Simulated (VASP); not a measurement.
# LaZn (Pm-3m) in VASP: a series of runs

The runs below take LaZn through single point, with PBEsol.

Everything below comes from runs of VASP 6.6.1. Logs are shortened: lines on timing, memory, paths and dates and some standing lists are left out, and cuts for length are marked.

## Step 1: The cell of the first run

It takes space group Pm-3m (No. 221, cubic). The conventional cell has a = 3.696 Å, b = 3.696 Å, c = 3.696 Å, α = 90.00°, β = 90.00°, γ = 90.00°. La (site symmetry m-3m) has 8 Zn at 3.20 Å and 6 La at 3.70 Å within 4.2 Å. Zn (site symmetry m-3m) has 8 La at 3.20 Å and 6 Zn at 3.70 Å within 4.2 Å.

## Step 2: Single point, PBEsol, non-collinear spin, zero start, spin-orbit coupling

Contents of INCAR:

```
PREC     = Accurate       # precision mode
ENCUT    = 520            # plane-wave cutoff, eV
EDIFF    = 1E-6           # SCF threshold, eV
ISMEAR   = -1             # smearing method
SIGMA    = 0.1            # smearing width, eV
LREAL    = F              # projectors in reciprocal space
LASPH    = T              # aspherical terms in the spheres
NELM     = 150            # most SCF steps
ALGO     = Normal         # electronic algorithm
ISIF     = 2              # what is computed and relaxed
LWAVE    = F              # write WAVECAR
LCHARG   = F              # write CHGCAR
MAGMOM   = 0 0 0 0 0 0    # initial moments
LORBIT   = 11             # projections on sites
LSORBIT  = T              # spin-orbit coupling
GGA_COMPAT= F            
LORBMOM  = T            
LMAXMIX  = 6              # l up to which the mixer works
GGA      = PS             # functional
NBANDS   = 35             # bands
```

Contents of KPOINTS:

```
Automatic mesh
0
Gamma
  8 8 8
```

Contents of POSCAR:

```
LaZn
1.0
    3.6959348681      0.0000000000      0.0000000000
    0.0000000000      3.6959348681      0.0000000000
    0.0000000000      0.0000000000      3.6959348681
La Zn
1 1
Direct
    0.5000000000      0.5000000000      0.5000000000
    0.0000000000      0.0000000000      0.0000000000
```

Potentials or basis: VASP PAW PBE potentials, release 64 (La, Zn).

Run with:

```
$ cat potpaw_PBE.64/La/POTCAR potpaw_PBE.64/Zn/POTCAR > POTCAR
$ mpirun -np 1 vasp_ncl > vasp.out
```

OUTCAR:

```text
PREC = Accurate
   ENCUT = 520
   EDIFF = 1E-6
   ISMEAR = -1
   LREAL = F
   LASPH = T
   NELM = 150
   ISIF = 2
   LORBIT = 11
   LSORBIT = T
   GGA = PS

 ion  position               nearest neighbor table
   1  0.500  0.500  0.500-   2 3.20   2 3.20   2 3.20   2 3.20   2 3.20   2 3.20   2 3.20   2 3.20

   2  0.000  0.000  0.000-   1 3.20   1 3.20   1 3.20   1 3.20   1 3.20   1 3.20   1 3.20   1 3.20

  LATTYP: Found a simple cubic cell.
 ALAT       =     3.6959348681

  Lattice vectors:

 A1 = (   3.6959348681,   0.0000000000,   0.0000000000)
 A2 = (   0.0000000000,   3.6959348681,   0.0000000000)
 A3 = (   0.0000000000,   0.0000000000,   3.6959348681)

Analysis of symmetry for initial positions (statically):
=====================================================================
 Subroutine PRICEL returns:
 Original cell was already a primitive cell.

 Routine SETGRP: Setting up the symmetry group for a
 simple cubic supercell.

 Subroutine GETGRP returns: Found 48 space group operations
 (whereof 48 operations were pure point group operations)
 out of a pool of 48 trial point group operations.

The static configuration has the point symmetry O_h .

Analysis of symmetry for dynamics (positions and initial velocities):
=====================================================================
 Subroutine PRICEL returns:
 Original cell was already a primitive cell.

 Routine SETGRP: Setting up the symmetry group for a
 simple cubic supercell.

 Subroutine GETGRP returns: Found 48 space group operations
 (whereof 48 operations were pure point group operations)
 out of a pool of 48 trial point group operations.

The dynamic configuration has the point symmetry O_h .

Analysis of structural, dynamic, and magnetic symmetry:
=====================================================================
 Subroutine PRICEL returns:
 Original cell was already a primitive cell.

 Routine SETGRP: Setting up the symmetry group for a
 simple cubic supercell.

 Subroutine GETGRP returns: Found 48 space group operations
 (whereof 48 operations were pure point group operations)
 out of a pool of 48 trial point group operations.

The overall configuration has the point symmetry O_h .

 Subroutine INISYM returns: Found 48 space group operations
 (whereof 48 operations are pure point group operations),
 and found     1 'primitive' translations

----------------------------------------------------------------------------------------

                                     Primitive cell

  volume of cell :      50.4862

  direct lattice vectors                    reciprocal lattice vectors
     3.695934868  0.000000000  0.000000000     0.270567539  0.000000000  0.000000000
     0.000000000  3.695934868  0.000000000     0.000000000  0.270567539  0.000000000
     0.000000000  0.000000000  3.695934868     0.000000000  0.000000000  0.270567539

  length of vectors
     3.695934868  3.695934868  3.695934868     0.270567539  0.270567539  0.270567539

  position of ions in fractional coordinates (direct lattice)
     0.500000000  0.500000000  0.500000000
     0.000000000  0.000000000  0.000000000

  ion indices of the primitive-cell ions
   primitive index   ion index
                 1           1
                 2           2

----------------------------------------------------------------------------------------

 KPOINTS: Automatic mesh

Automatic generation of k-mesh.
 Grid dimensions read from file:
 generate k-points for:    8    8    8

 Generating k-lattice:

  Cartesian coordinates                     Fractional coordinates (reciprocal lattice)
     0.033820942  0.000000000  0.000000000     0.125000000  0.000000000  0.000000000
     0.000000000  0.033820942  0.000000000     0.000000000  0.125000000  0.000000000
     0.000000000  0.000000000  0.033820942     0.000000000  0.000000000  0.125000000

[... 103 lines left out ...]
  free energy    TOTEN  =        -7.81865311 eV

  energy without entropy =       -7.74492499  energy(sigma->0) =       -7.78178905

 E-fermi :   6.4442     XC(G=0): -10.4555

 val. band max:        6.4328083299   @ k =   0.3750   0.0000   0.0000
 cond. band min:       6.4443037114   @ k =   0.2500   0.1250   0.0000
 fundamental gap:      0.0114953815
 Fermi energy:         6.4442494857

 k-point     1 :       0.0000    0.0000    0.0000
  band No.  band energies     occupation
      1     -26.2117      1.00000
      2     -26.2117      1.00000
      3     -11.1691      1.00000
      4     -11.1691      1.00000
      5      -8.7746      1.00000
      6      -8.7746      1.00000
[... 901 lines left out ...]
     34       8.8770      0.00000
     35       8.8819      0.00000

 [... further k-points ...]

------------------------ aborting loop because EDIFF is reached ----------------------------------------

  FORCE on cell =-STRESS in cart. coord.  units (eV):
  Direction    XX          YY          ZZ          XY          YZ          ZX
  --------------------------------------------------------------------------------------
  -------------------------------------------------------------------------------------
  Total       -0.0238611     -0.0238611     -0.0238611      0.0000000     -0.0000000      0.0000000
  in kB       -0.7572313     -0.7572313     -0.7572313      0.0000000     -0.0000000      0.0000000
  external PRESSURE =      -0.7572313 kB  Pullay stress =       0.0000000 kB

 VOLUME and BASIS-vectors are now :
 -----------------------------------------------------------------------------
  energy-cutoff  :      520.00
  volume of cell :       50.49
      direct lattice vectors                 reciprocal lattice vectors
     3.695934868  0.000000000  0.000000000     0.270567539  0.000000000  0.000000000
     0.000000000  3.695934868  0.000000000     0.000000000  0.270567539  0.000000000
     0.000000000  0.000000000  3.695934868     0.000000000  0.000000000  0.270567539

 POSITION                                       TOTAL-FORCE (eV/Angst)
 -----------------------------------------------------------------------------------
      1.84797      1.84797      1.84797         0.000000      0.000000      0.000000
      0.00000      0.00000      0.00000         0.000000      0.000000      0.000000
 -----------------------------------------------------------------------------------
    total drift:                               -0.000000      0.000000      0.000000

  FREE ENERGIE OF THE ION-ELECTRON SYSTEM (eV)
  ---------------------------------------------------
  free  energy   TOTEN  =        -7.8186531103 eV

  energy  without entropy=       -7.7449249920  energy(sigma->0) =       -7.78178905

 orbital moment (x)

 # of ion     p       d       f       tot
 ------------------------------------------------
  1         0.000   0.000  -0.000   0.000
  2        -0.000  -0.000   0.000  -0.000
 ------------------------------------------------
           -0.000  -0.000  -0.000  -0.000

 orbital moment (y)

 # of ion     p       d       f       tot
 ------------------------------------------------
  1         0.000  -0.000   0.000   0.000
  2         0.000  -0.000   0.000  -0.000
 ------------------------------------------------
            0.000  -0.000   0.000  -0.000

 orbital moment (z)

 # of ion     p       d       f       tot
 ------------------------------------------------
  1         0.000  -0.000   0.000  -0.000
  2         0.000  -0.000   0.000  -0.000
 ------------------------------------------------
            0.000  -0.000   0.000  -0.000

 Spin-Orbit-Coupling matrix elements

 Ion:    1  E_soc:     -0.5991353
 l=   1
     0.0000000    -0.0986078    -0.0986078
    -0.0986078     0.0000000    -0.0986078
    -0.0986078    -0.0986078     0.0000000
 l=   2
     0.0000000    -0.0002017     0.0000000    -0.0002017    -0.0009266
    -0.0002017     0.0000000    -0.0006949    -0.0002017    -0.0002316
     0.0000000    -0.0006949     0.0000000    -0.0006949     0.0000000
    -0.0002017    -0.0002017    -0.0006949     0.0000000    -0.0002316
    -0.0009266    -0.0002316     0.0000000    -0.0002316     0.0000000
 l=   3
     0.0000000    -0.0000193     0.0000000     0.0000000     0.0000000    -0.0000099    -0.0000602
    -0.0000193     0.0000000    -0.0000321     0.0000000    -0.0000321    -0.0000513    -0.0000193
     0.0000000    -0.0000321     0.0000000    -0.0000375    -0.0000083    -0.0000211     0.0000000
     0.0000000     0.0000000    -0.0000375     0.0000000    -0.0000375     0.0000000     0.0000000
     0.0000000    -0.0000321    -0.0000083    -0.0000375     0.0000000    -0.0000211     0.0000000
    -0.0000099    -0.0000513    -0.0000211     0.0000000    -0.0000211     0.0000000    -0.0000099
    -0.0000602    -0.0000193     0.0000000     0.0000000     0.0000000    -0.0000099     0.0000000

 Ion:    2  E_soc:     -0.0080588
 l=   1
     0.0000000    -0.0002530    -0.0002530
    -0.0002530     0.0000000    -0.0002530
    -0.0002530    -0.0002530     0.0000000
 l=   2
     0.0000000    -0.0002487     0.0000000    -0.0002487    -0.0008414
    -0.0002487     0.0000000    -0.0006311    -0.0002487    -0.0002104
     0.0000000    -0.0006311     0.0000000    -0.0006311     0.0000000
    -0.0002487    -0.0002487    -0.0006311     0.0000000    -0.0002104
    -0.0008414    -0.0002104     0.0000000    -0.0002104     0.0000000
 l=   3
     0.0000000     0.0000000     0.0000000     0.0000000     0.0000000     0.0000000     0.0000000
     0.0000000     0.0000000     0.0000000     0.0000000     0.0000000     0.0000000     0.0000000
     0.0000000     0.0000000     0.0000000     0.0000000     0.0000000     0.0000000     0.0000000
     0.0000000     0.0000000     0.0000000     0.0000000     0.0000000     0.0000000     0.0000000
     0.0000000     0.0000000     0.0000000     0.0000000     0.0000000     0.0000000     0.0000000
     0.0000000     0.0000000     0.0000000     0.0000000     0.0000000     0.0000000     0.0000000
     0.0000000     0.0000000     0.0000000     0.0000000     0.0000000     0.0000000     0.0000000

 total charge

# of ion       s       p       d       f       tot
--------------------------------------------------
    1        2.071   5.578   0.836   0.107   8.592
    2        0.712   0.368   9.694   0.000  10.774
--------------------------------------------------
tot          2.783   5.945  10.530   0.107  19.365

 magnetization (x)

# of ion       s       p       d       f       tot
--------------------------------------------------
    1        0.000   0.000   0.000   0.000   0.000
    2       -0.000  -0.000  -0.000   0.000  -0.000
--------------------------------------------------
tot         -0.000  -0.000   0.000   0.000   0.000

 magnetization (y)

# of ion       s       p       d       f       tot
--------------------------------------------------
    1       -0.000   0.000   0.000   0.000  -0.000
    2       -0.000  -0.000   0.000   0.000  -0.000
--------------------------------------------------
tot         -0.000  -0.000   0.000   0.000  -0.000

 magnetization (z)

# of ion       s       p       d       f       tot
--------------------------------------------------
    1       -0.000   0.000  -0.000  -0.000  -0.000
    2       -0.000  -0.000  -0.000   0.000  -0.000
--------------------------------------------------
tot         -0.000  -0.000  -0.000  -0.000  -0.000
```

Wall time 2.3 min (1 thread of Intel Xeon Platinum 8375C at 2.90GHz (Ice Lake), shared host); peak memory 0.31 GiB.

Results:

- Free energy: -7.8187 eV
- Pressure: -0.1 GPa
- Net moment: 0.00 μB per cell
- Valence electrons inside the program's atomic spheres: La 8.59; Zn 10.77

Moments on the atoms (μB; x, y, z):
```
La  0.00 0.00 0.00
Zn  0.00 0.00 0.00
```

Caveat: the PAW data sets were made with another functional, which shifts forces and pressure a little.

## Step 3: Single point, PBEsol, non-collinear spin, zero start, spin-orbit coupling

Contents of INCAR:

```
SYSTEM = LaZn
ALGO     = Normal         ! electronic algorithm
EDIFF    = 1E-7           ! SCF threshold, eV
ENCUT    = 520            ! plane-wave cutoff, eV
GGA      = PS             ! functional
GGA_COMPAT= .FALSE.      
ISIF     = 2              ! what is computed and relaxed
ISMEAR   = -1             ! smearing method
LASPH    = .TRUE.         ! aspherical terms in the spheres
LCHARG   = .TRUE.         ! write CHGCAR
LMAXMIX  = 6              ! l up to which the mixer works
LORBIT   = 11             ! projections on sites
LORBMOM  = .TRUE.       
LREAL    = .FALSE.        ! projectors in reciprocal space
LSORBIT  = .TRUE.         ! spin-orbit coupling
LVHAR    = .TRUE.       
LWAVE    = .FALSE.        ! write WAVECAR
MAGMOM   = 0 0 0 0 0 0    ! initial moments
NBANDS   = 35             ! bands
NELM     = 150            ! most SCF steps
PREC     = Accurate       ! precision mode
SIGMA    = 0.1            ! smearing width, eV
```

Contents of KPOINTS:

```
k-points
0
G
  8 8 8
  0 0 0
```

POSCAR is that of step 2.

Potentials or basis: VASP PAW PBE potentials, release 64 (La, Zn).

Run with:

```
$ cat potpaw_PBE.64/La/POTCAR potpaw_PBE.64/Zn/POTCAR > POTCAR
$ mpirun -np 1 vasp_ncl > vasp.out
```

Wall time 2.5 min (1 thread of Intel Xeon Platinum 8375C at 2.90GHz (Ice Lake), shared host); peak memory 0.31 GiB.

Results (log left out):

```yaml
Free_energy: -7.8187 eV
Pressure: -0.1 GPa
Net_moment: 0.00 μB per cell
Valence_electrons_inside_the_program's_atomic_spheres: La 8.59; Zn 10.77
```

Moments on the atoms (μB; x, y, z):
```
La  0.00 0.00 0.00
Zn  0.00 0.00 0.00
```

Caveat: the PAW data sets were made with another functional, which shifts forces and pressure a little.
